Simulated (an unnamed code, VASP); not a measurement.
# TaC (Tantalcarbide) in two plane-wave programs, part 2 of 2

Aim: how closely do two programs agree when they are given the same cell, functional and k mesh? The cell is taken from a series of VASP runs on this material, whose earlier steps may have relaxed, scaled or displaced it; both programs get it as it stands.

VASP 6.6.1 and the unnamed code.

So far: Set-up; VASP: zone-centre phonons, PBEsol; the unnamed code: zone-centre phonons, PBEsol.

### 4. Differences

Known differences besides the potentials themselves: the data sets hold 17 valence electrons in the unnamed code (default PAW (the set named soft_2) files) and 15 in VASP; the cutoff is 420 eV in the unnamed code and 520 eV in VASP; the unnamed code makes its cores anew for this functional, VASP keeps those of its PBE data sets. Total energies have different zeros and are not compared.

Both answers:

```tsv
quantity	unnamed code	VASP	difference
optical mode 1 to 3 (cm⁻¹)	560.3	561.3	-0.18 %
```

Modes are paired by rising frequency and degeneracy, not by their patterns, so a pair may still set unlike modes beside each other.

### 5. The unnamed code: zone-centre phonons, PBEsol with D3(BJ)

Second derivatives magnify differences that forces hide, and they need a tight electronic threshold. The cell compared in this pair holds 21.51 Å³, against 21.94 Å³ for the pair before.

The cell is taken from a series of VASP runs on this material, whose earlier steps may have relaxed, scaled or displaced it; both programs get it as it stands.

input.yaml

```yaml
crystal:
  lattice:
    - [0.0, 2.2073604239, 2.2073604239]
    - [2.2073604239, 0.0, 2.2073604239]
    - [2.2073604239, 2.2073604239, 0.0]
  atoms:
    - { symbol: Ta, position: [0.0, 0.0, 0.0] }
    - { symbol: C, position: [0.5, 0.5, 0.5] }
hamiltonian:
  xc: pbesol
  pseudopotentials: { kind: paw }
  dispersion: d3bj
kpoints:
  mp_grid: { grid: [18, 18, 18] }
scf:
  occupations: { method: methfessel_paxton, width: 0.15 }
phonons:
  method: dfpt
  qpoints: [[0, 0, 0]]
```

Command:

```bash
dft run input.yaml --threads 4 --pin off --max-ram 9216MiB --backend cpu --events-out ev --progress --plain --runs-dir out
```

Numbers of over 12 decimals in the logs are rounded to 6 here.

The log of the run:

```text
[...]
Crystal: 2 atoms, lattice volume = 21.510 Å³
Basis set: ecut = 420 eV, 411 PW (Γ), exchange–correlation on 48×48×48 points (8 copies of the dense FFT grid, shifted against one another)
Bands: 13, of which v1, the nominal top of the filled ones, is band 9 counted from 1 (8 counted from 0)
Symmetry: 48 space group operations
k-points: 480 of 5832 (irreducible under 8 space group operations, time reversal used)
[...]
pairwise dispersion correction: d3bj (s6 = 1.0, s8 = 2.9491, a1 = 0.4466, a2_bohr = 6.1742), with the weights of each atom's references fixed at the reference crystal's, and the forces and stress that the weights' published response gives there kept as a pressure on the atom's counted neighbours (hamiltonian.dispersion)
  ASR residual per site (eV/Å²): 1.17e-4 5.15e-6
  Γ frequencies (cm⁻¹): 0.00 0.00 0.00 581.83 581.83 581.83
[...]
--- Phonons (arbitrary-q DFPT): 1 explicit q-point ---
[...]
[key lines of the parts left out:]
SCF converged after 7 iterations
Free energy (F): -10055.475932 eV
Fermi energy:    20.436820 eV
```

The job ended after 19 s (4 threads of Arm Neoverse N1, shared host; peak memory 0.67 GiB).

### 6. VASP: zone-centre phonons, PBEsol with D3(BJ)

The same cell, functional, mesh and smearing now go to VASP, with its own data sets and cutoff.

INCAR

```
SYSTEM = TaC
PREC = Accurate
ENCUT = 520
EDIFF = 1E-08
NELM = 100
ISMEAR = 1
SIGMA = 0.15
LREAL = .FALSE.
ALGO = Normal
GGA = PS
IVDW = 12
NBANDS = 13
LASPH = .TRUE.
LORBIT = 11
LWAVE = .FALSE.
LCHARG = .FALSE.
KPAR = 8
IBRION = 6
NFREE = 2
POTIM = 0.015
NSW = 1
ISIF = 2
```

POSCAR

```
TaC
1.0
    0.0000000000      2.2073604239      2.2073604239
    2.2073604239      0.0000000000      2.2073604239
    2.2073604239      2.2073604239      0.0000000000
Ta C
1 1
Direct
    0.0000000000      0.0000000000      0.0000000000
    0.5000000000      0.5000000000      0.5000000000
```

KPOINTS

```
Automatic mesh
0
Gamma
18 18 18
0 0 0
```

PAW data sets: Ta_pv and C (PBE family, release 64).

Command:

```bash
mpirun -np 8 vasp_std
```

The log of the run:

```text
[banner, memory and clock lines left out]
running    8 mpi-ranks, on    1 nodes
[...]
[... a notice as in an earlier step ...]

 [... a notice as in an earlier step ...]

 LDA part: xc-table for (Slater+PW92), standard interpolation
 POSCAR, INCAR and KPOINTS ok, starting setup
[...]
entering main loop
       N       E                     dE             d eps       ncg     rms          rms(c)
DAV:   1     0.803761777485E+02    0.80376E+02   -0.79450E+03  5070   0.113E+03
DAV:   2    -0.239032628610E+02   -0.10428E+03   -0.99405E+02  6140   0.300E+02
DAV:   4    -0.267605750380E+02   -0.19575E-01   -0.19566E-01  5665   0.397E+00
DAV:   5    -0.267607017329E+02   -0.12669E-03   -0.12669E-03  6154   0.291E-01    0.262E+01
[...]
DAV:  13    -0.235089101211E+02    0.49206E-06   -0.42214E-07  6085   0.612E-03    0.371E-03
DAV:  14    -0.235089100952E+02    0.25932E-07   -0.10441E-07  6040   0.242E-03    0.450E-04
DAV:  15    -0.235089100979E+02   -0.27833E-08   -0.36337E-09  2855   0.525E-04
   1 F= -.24451737E+02 E0= -.24450963E+02  d E =-.232162E-02
[... from here on, the cycles between the ionic steps are left out ...]
   2 F= -.24450154E+02 E0= -.24449380E+02  d E =-.232436E-02
   3 F= -.24450154E+02 E0= -.24449380E+02  d E =-.232436E-02
   4 F= -.24450155E+02 E0= -.24449380E+02  d E =-.232435E-02
   5 F= -.24450155E+02 E0= -.24449380E+02  d E =-.232434E-02
 Finite differences progress:
  Degree of freedom:   2/  2
  Displacement:        2/  2
  Total:               4/  4
```

From OUTCAR (step 6):

```text
 Edisp (eV)   -0.94283

 Edisp (eV)   -0.94283

  Total       0.01307    -0.00175    -0.00175     0.00000    -0.00000     0.00000
  in kB       0.97358    -0.13005    -0.13005     0.00000    -0.00000     0.00000
  external pressure =        0.24 kB  Pullay stress =        0.00 kB

 POSITION                                       TOTAL-FORCE (eV/Angst)
 -----------------------------------------------------------------------------------
      0.00000      0.00000      0.00000        -0.210624      0.000000      0.000000
      2.19236      2.20736      2.20736         0.210624      0.000000      0.000000
 -----------------------------------------------------------------------------------
    total drift:                               -0.000002     -0.000000     -0.000000

  FREE ENERGIE OF THE ION-ELECTRON SYSTEM (eV)
  ---------------------------------------------------
  free  energy   TOTEN  =       -24.4501545042 eV

  energy  without entropy=      -24.4478301671  energy(sigma->0) =      -24.44937973

[... 1 part as in an earlier step ...]

[... 2 further parts left out ...]
[key lines of the parts left out:]
E-fermi :   8.4978
```

The last energy, forces, stress and levels in OUTCAR belong to the last displaced cell, not to the cell of POSCAR. Dispersion corrections of this kind ignore metallic screening and tend to overbind metals.

### 7. Side by side

What differs besides the data sets and the points named for the pairs above, as far as they apply: the unnamed code takes the dispersion share of the force constants at frozen C6 weights, VASP differentiates the full forces; VASP uses finite displacements, the unnamed code perturbation theory. Total energies have different zeros and are not compared.

Both answers:

```tsv
quantity	unnamed code	VASP	difference
optical mode 1 to 3 (cm⁻¹)	581.8	582.3	-0.07 %
```

Modes are paired by rising frequency and degeneracy, not by their patterns, so a pair may still set unlike modes beside each other.

### 8. Outcome

```yaml
r_m_s_difference_of_the_optical_zone_centre_modes_each_program_s_sorted_by_frequency_zone_centre_phonons_pbesol: 0.99 cm⁻¹
r_m_s_difference_of_the_optical_zone_centre_modes_each_program_s_sorted_by_frequency_zone_centre_phonons_pbesol_with_d3_bj: 0.44 cm⁻¹
```

What this shows: The r.m.s. difference of the optical zone-centre modes, each program's sorted by frequency is 0.99 cm⁻¹ (zone-centre phonons, PBEsol). 1 further run of this series is not shown here. How closely two codes agree says nothing of how well the functional describes the real material.

[Lines on the potential files, build, host, timing and source positions are cut from VASP's logs without a mark.]

[Logs are printed without paths, hosts, clocks, repeated set-up lines and the standing remarks that a program may print on its own settings, such as how far it seeks lower states.]

[Hosts, paths, dates, database ids (printed as entryN), source tags and the programs' standing remarks are cut or masked in the printed files.]
